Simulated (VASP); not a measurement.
# TlS (Pm-3m) in VASP: settings compared

Aim: see how the results for TlS move with the level of theory and the settings. Levels: PBEsol+D3(BJ), BLYP+D3(BJ). Tasks: relaxation of cell and atoms.

Program: VASP 6.6.1. These are calculated values, not measurements. Logs are shortened: lines on timing, memory, paths and dates and some standing lists are left out, and cuts for length are marked.

## 1. The cell of the first run

Symmetry: Pm-3m, No. 221, cubic system. The conventional cell has a = 3.596 Å, b = 3.596 Å, c = 3.596 Å, α = 90.00°, β = 90.00°, γ = 90.00°. Within 4.1 Å of Tl (site symmetry m-3m) lie 8 S at 3.11 Å and 6 Tl at 3.60 Å. Within 4.1 Å of S (site symmetry m-3m) lie 8 Tl at 3.11 Å and 6 S at 3.60 Å.

## 2. Relaxation of cell and atoms, PBEsol+D3(BJ)

INCAR reads:

```
ALGO = Normal
EDIFF = 1E-7
EDIFFG = -0.01
ENCUT = 500
GGA = PS
GGA_COMPAT = False
IBRION = 2
ISIF = 3
ISMEAR = 0
IVDW = 12
LASPH = True
LCHARG = False
LREAL = False
LWAVE = False
NELM = 120
NELMIN = 4
NSW = 100
PREC = Accurate
SIGMA = 0.1
```

KPOINTS reads:

```
k-points
0
Gamma
  9 9 9
```

POSCAR reads:

```
TlS
1.0
    3.5956350000      0.0000000000      0.0000000000
    0.0000000000      3.5956350000      0.0000000000
    0.0000000000      0.0000000000      3.5956350000
Tl S
1 1
Direct
    0.5000000000      0.5000000000      0.5000000000
    0.0000000000      0.0000000000      0.0000000000
```

Potentials or basis: VASP PAW PBE potentials, release 64 (Tl_d, S).

Launch:

```console
cat potpaw_PBE.64/Tl_d/POTCAR potpaw_PBE.64/S/POTCAR > POTCAR
mpirun -np 1 vasp_std > vasp.out
```

OUTCAR:

```text
EDIFF = 1E-7
   EDIFFG = -0.01
   ENCUT = 500
   GGA = PS
   IBRION = 2
   ISIF = 3
   ISMEAR = 0
   IVDW = 12
   LASPH = True
   LREAL = False
   NELM = 120
   NELMIN = 4
   NSW = 100
   PREC = Accurate
 IVDW          = 12

 ion  position               nearest neighbor table
   1  0.500  0.500  0.500-   2 3.11   2 3.11   2 3.11   2 3.11   2 3.11   2 3.11   2 3.11   2 3.11

   2  0.000  0.000  0.000-   1 3.11   1 3.11   1 3.11   1 3.11   1 3.11   1 3.11   1 3.11   1 3.11

  LATTYP: Found a simple cubic cell.
 ALAT       =     3.5956350000

  Lattice vectors:

 A1 = (   3.5956350000,   0.0000000000,   0.0000000000)
 A2 = (   0.0000000000,   3.5956350000,   0.0000000000)
 A3 = (   0.0000000000,   0.0000000000,   3.5956350000)

Analysis of symmetry for initial positions (statically):
=====================================================================
 Subroutine PRICEL returns:
 Original cell was already a primitive cell.

 Routine SETGRP: Setting up the symmetry group for a
 simple cubic supercell.

 Subroutine GETGRP returns: Found 48 space group operations
 (whereof 48 operations were pure point group operations)
 out of a pool of 48 trial point group operations.

The static configuration has the point symmetry O_h .

Analysis of symmetry for dynamics (positions and initial velocities):
=====================================================================
 Subroutine PRICEL returns:
 Original cell was already a primitive cell.

 Routine SETGRP: Setting up the symmetry group for a
 simple cubic supercell.

 Subroutine GETGRP returns: Found 48 space group operations
 (whereof 48 operations were pure point group operations)
 out of a pool of 48 trial point group operations.

The dynamic configuration has the point symmetry O_h .

 Subroutine INISYM returns: Found 48 space group operations
 (whereof 48 operations are pure point group operations),
 and found     1 'primitive' translations

----------------------------------------------------------------------------------------

                                     Primitive cell

  volume of cell :      46.4865

  direct lattice vectors                    reciprocal lattice vectors
     3.595635000  0.000000000  0.000000000     0.278114992  0.000000000  0.000000000
     0.000000000  3.595635000  0.000000000     0.000000000  0.278114992  0.000000000
     0.000000000  0.000000000  3.595635000     0.000000000  0.000000000  0.278114992

  length of vectors
     3.595635000  3.595635000  3.595635000     0.278114992  0.278114992  0.278114992

  position of ions in fractional coordinates (direct lattice)
     0.500000000  0.500000000  0.500000000
     0.000000000  0.000000000  0.000000000

  ion indices of the primitive-cell ions
   primitive index   ion index
                 1           1
                 2           2
[... 72 lines left out ...]
   EDIFF  = 0.1E-06   stopping-criterion for ELM
   LREAL  =      F    real-space projection
   EDIFFG = -.1E-01   stopping-criterion for IOM
   NSW    =    100    number of steps for IOM
   IBRION =      2    ionic relax: 0-MD 1-quasi-New 2-CG
   NFREE  =      1    steps in history (QN), initial steepest desc. (CG)
   ISIF   =      3    stress and relaxation
   ISYM   =      2    0-nonsym 1-usesym 2-fastsym
   POTIM  = 0.5000    time-step for ionic-motion
   TEBEG  =    0.0;   TEEND  =   0.0 temperature during run
   PSTRESS=    0.0 pullay stress
   NELECT =      19.0000    total number of electrons
   NUPDOWN=      -1.0000    fix difference up-down
   EMIN   =  10.00;   EMAX   =-10.00  energy-range for DOS
   EFERMI =   0.00;   METHOD = LEGACY
   ISMEAR =     0;   SIGMA  =   0.10  broadening in eV -4-tet -1-fermi 0-gaus
   EFERMI_NEDOS =   21; number of points for ismear=-14 and -15
   IALGO  =     38    algorithm
   IMIX   =      4    mixing-type and parameters
     AMIX     =   0.40;   BMIX     =  1.00
     AMIX_MAG =   1.60;   BMIX_MAG =  1.00
  volume/ion in A,a.u.               =      23.24       156.85
  Fermi-wavevector in a.u.,A,eV,Ry     =   1.214928  2.295880 20.082870  1.476049
  Thomas-Fermi vector in A             =   2.350331
   LORBIT       =      0    0 simple, 1 ext, 2 COOP (PROOUT), +10 PAW based schemes
   GGA     = PS    functional components
   LHFCALC =     F    Hartree Fock is set to
   AEXX    =    0.0000 exact exchange contribution
   IVDW    =    12    specifies the selected vdW correction
   LEPSILON=     F    determine dielectric tensor
   LRPA    =     F    only Hartree local field effects (RPA)
 conjugate gradient relaxation of ions
 non-spin polarized calculation
 Gauss-broadening in eV      SIGMA  =   0.10
  energy-cutoff  :      500.00
  volume of cell :       46.49
 maximum number of plane-waves:      1197
 NGX is ok and might be reduce to    28
   NGX = 13   NGY = 13   NGZ = 13

--------------------------------------- Ionic step        1  -------------------------------------------

 number of electron      18.9999995 magnetization

 Free energy of the ion-electron system (eV)
  ---------------------------------------------------
  ext. energy  EPLUGINS =         0.00000000
  ---------------------------------------------------
  free energy    TOTEN  =        -6.99980698 eV

  energy without entropy =       -6.98909645  energy(sigma->0) =       -6.99445171

------------------------ aborting loop because EDIFF is reached ----------------------------------------

 Edisp (eV)   -0.65410

 E8    (eV) :    -0.4453
[... 71 lines left out ...]
--------------------------------------- Ionic step        3  -------------------------------------------

 number of electron      19.0000001 magnetization

 Free energy of the ion-electron system (eV)
  ---------------------------------------------------
  ext. energy  EPLUGINS =         0.00000000
  ---------------------------------------------------
  free energy    TOTEN  =        -7.01332953 eV

  energy without entropy =       -7.00133499  energy(sigma->0) =       -7.00733226

 E-fermi :   6.5283     XC(G=0): -11.0205

 val. band max:        6.5114307114   @ k =   0.4444   0.4444   0.0000
 cond. band min:       6.5335843266   @ k =   0.4444   0.2222   0.0000
 fundamental gap:      0.0221536152
 Fermi energy:         6.5283289525

 k-point     1 :       0.0000    0.0000    0.0000
  band No.  band energies     occupation
      1      -6.9095      2.00000
      2      -4.3348      2.00000
      3      -4.3348      2.00000
      4      -3.7664      2.00000
      5      -3.7664      2.00000
      6      -3.7664      2.00000
      7       2.6921      2.00000
      8       5.2257      2.00000
      9       5.2257      2.00000
     10       5.2257      2.00000
     11      13.1693      0.00000
     12      13.1693      0.00000
     13      16.5904      0.00000
[... 354 lines left out ...]
  band No.  band energies     occupation
      1      -5.6905      2.00000
      2      -4.0966      2.00000
      3      -4.0013      2.00000
      4      -3.9297      2.00000
      5      -3.7057      2.00000
      6      -3.2615      2.00000
      7       0.6848      2.00000
      8       2.9555      2.00000
      9       4.9872      2.00000
     10       6.1112      2.00000
     11      11.3905      0.00000
     12      12.0220      0.00000
     13      14.8407      0.00000

 [... further k-points ...]

------------------------ aborting loop because EDIFF is reached ----------------------------------------

 Edisp (eV)   -0.73651

 E8    (eV) :    -0.5020
[... 25 lines left out ...]
  FREE ENERGIE OF THE ION-ELECTRON SYSTEM (eV)
  ---------------------------------------------------
  free  energy   TOTEN  =        -7.7498348407 eV

  energy  without entropy=       -7.7378403008  energy(sigma->0) =       -7.74383757

 reached required accuracy - stopping structural energy minimisation
```

CONTCAR:

```text
TlS
   1.00000000000000
     3.4634377692285221   -0.0000000000000000   -0.0000000000000000
     0.0000000000000000    3.4634377692285221   -0.0000000000000000
     0.0000000000000000    0.0000000000000000    3.4634377692285221
  Tl              S
     1     1
Direct
     0.5000000000000000    0.5000000000000000    0.5000000000000000
     0.0000000000000000    0.0000000000000000    0.0000000000000000

  0.00000000E+00  0.00000000E+00  0.00000000E+00
  0.00000000E+00  0.00000000E+00  0.00000000E+00
```

It took 25 s on 1 thread of Intel Xeon 8481C, shared host; peak memory 0.18 GiB.

What came out:

```yaml
Free_energy: -7.7498 eV
Relaxed_volume: 20.77 Å³/atom
Relaxed_cell: a = 3.463 Å, b = 3.463 Å, c = 3.463 Å, α = 90.00°, β = 90.00°, γ = 90.00°
Space_group_after_relaxing_to_0.1_Å: Pm-3m (No. 221)
Energy_gained_by_relaxing: 48.0 meV/atom
Ionic_steps: 3
Pressure_after_relaxing: 0.0 GPa
Band_gap_on_the_k_mesh: zero (an odd number of electrons rules out a gap without spin polarisation)
Dispersion_energy_per_atom: -0.368 eV
```

Step by step:
```
step  energy change (eV)  largest force (eV/Å)  pressure (GPa)  volume (Å³)
   1              0.0000                0.0000           -5.52        46.49
   2             -0.0956                0.0000            0.40        41.30
   3             -0.0959                0.0000            0.02        41.55
```

Final structure:
```
Tl S
1.0
     3.46344    0.00000    0.00000
     0.00000    3.46344    0.00000
     0.00000    0.00000    3.46344
Tl S
1 1
Direct
  0.50000 0.50000 0.50000
  0.00000 0.00000 0.00000
```

Caveat: the PAW data sets were made with another functional, which shifts forces and pressure a little; spin-orbit coupling is left out, which moves the levels of the heavy elements; an odd number of electrons without spin polarisation forces a metal; a magnetic or distorted state may lie lower.

(Part 1 of 2 ends here.)

The gap in the log of VASP goes by the Fermi energy; the results here count the filled bands.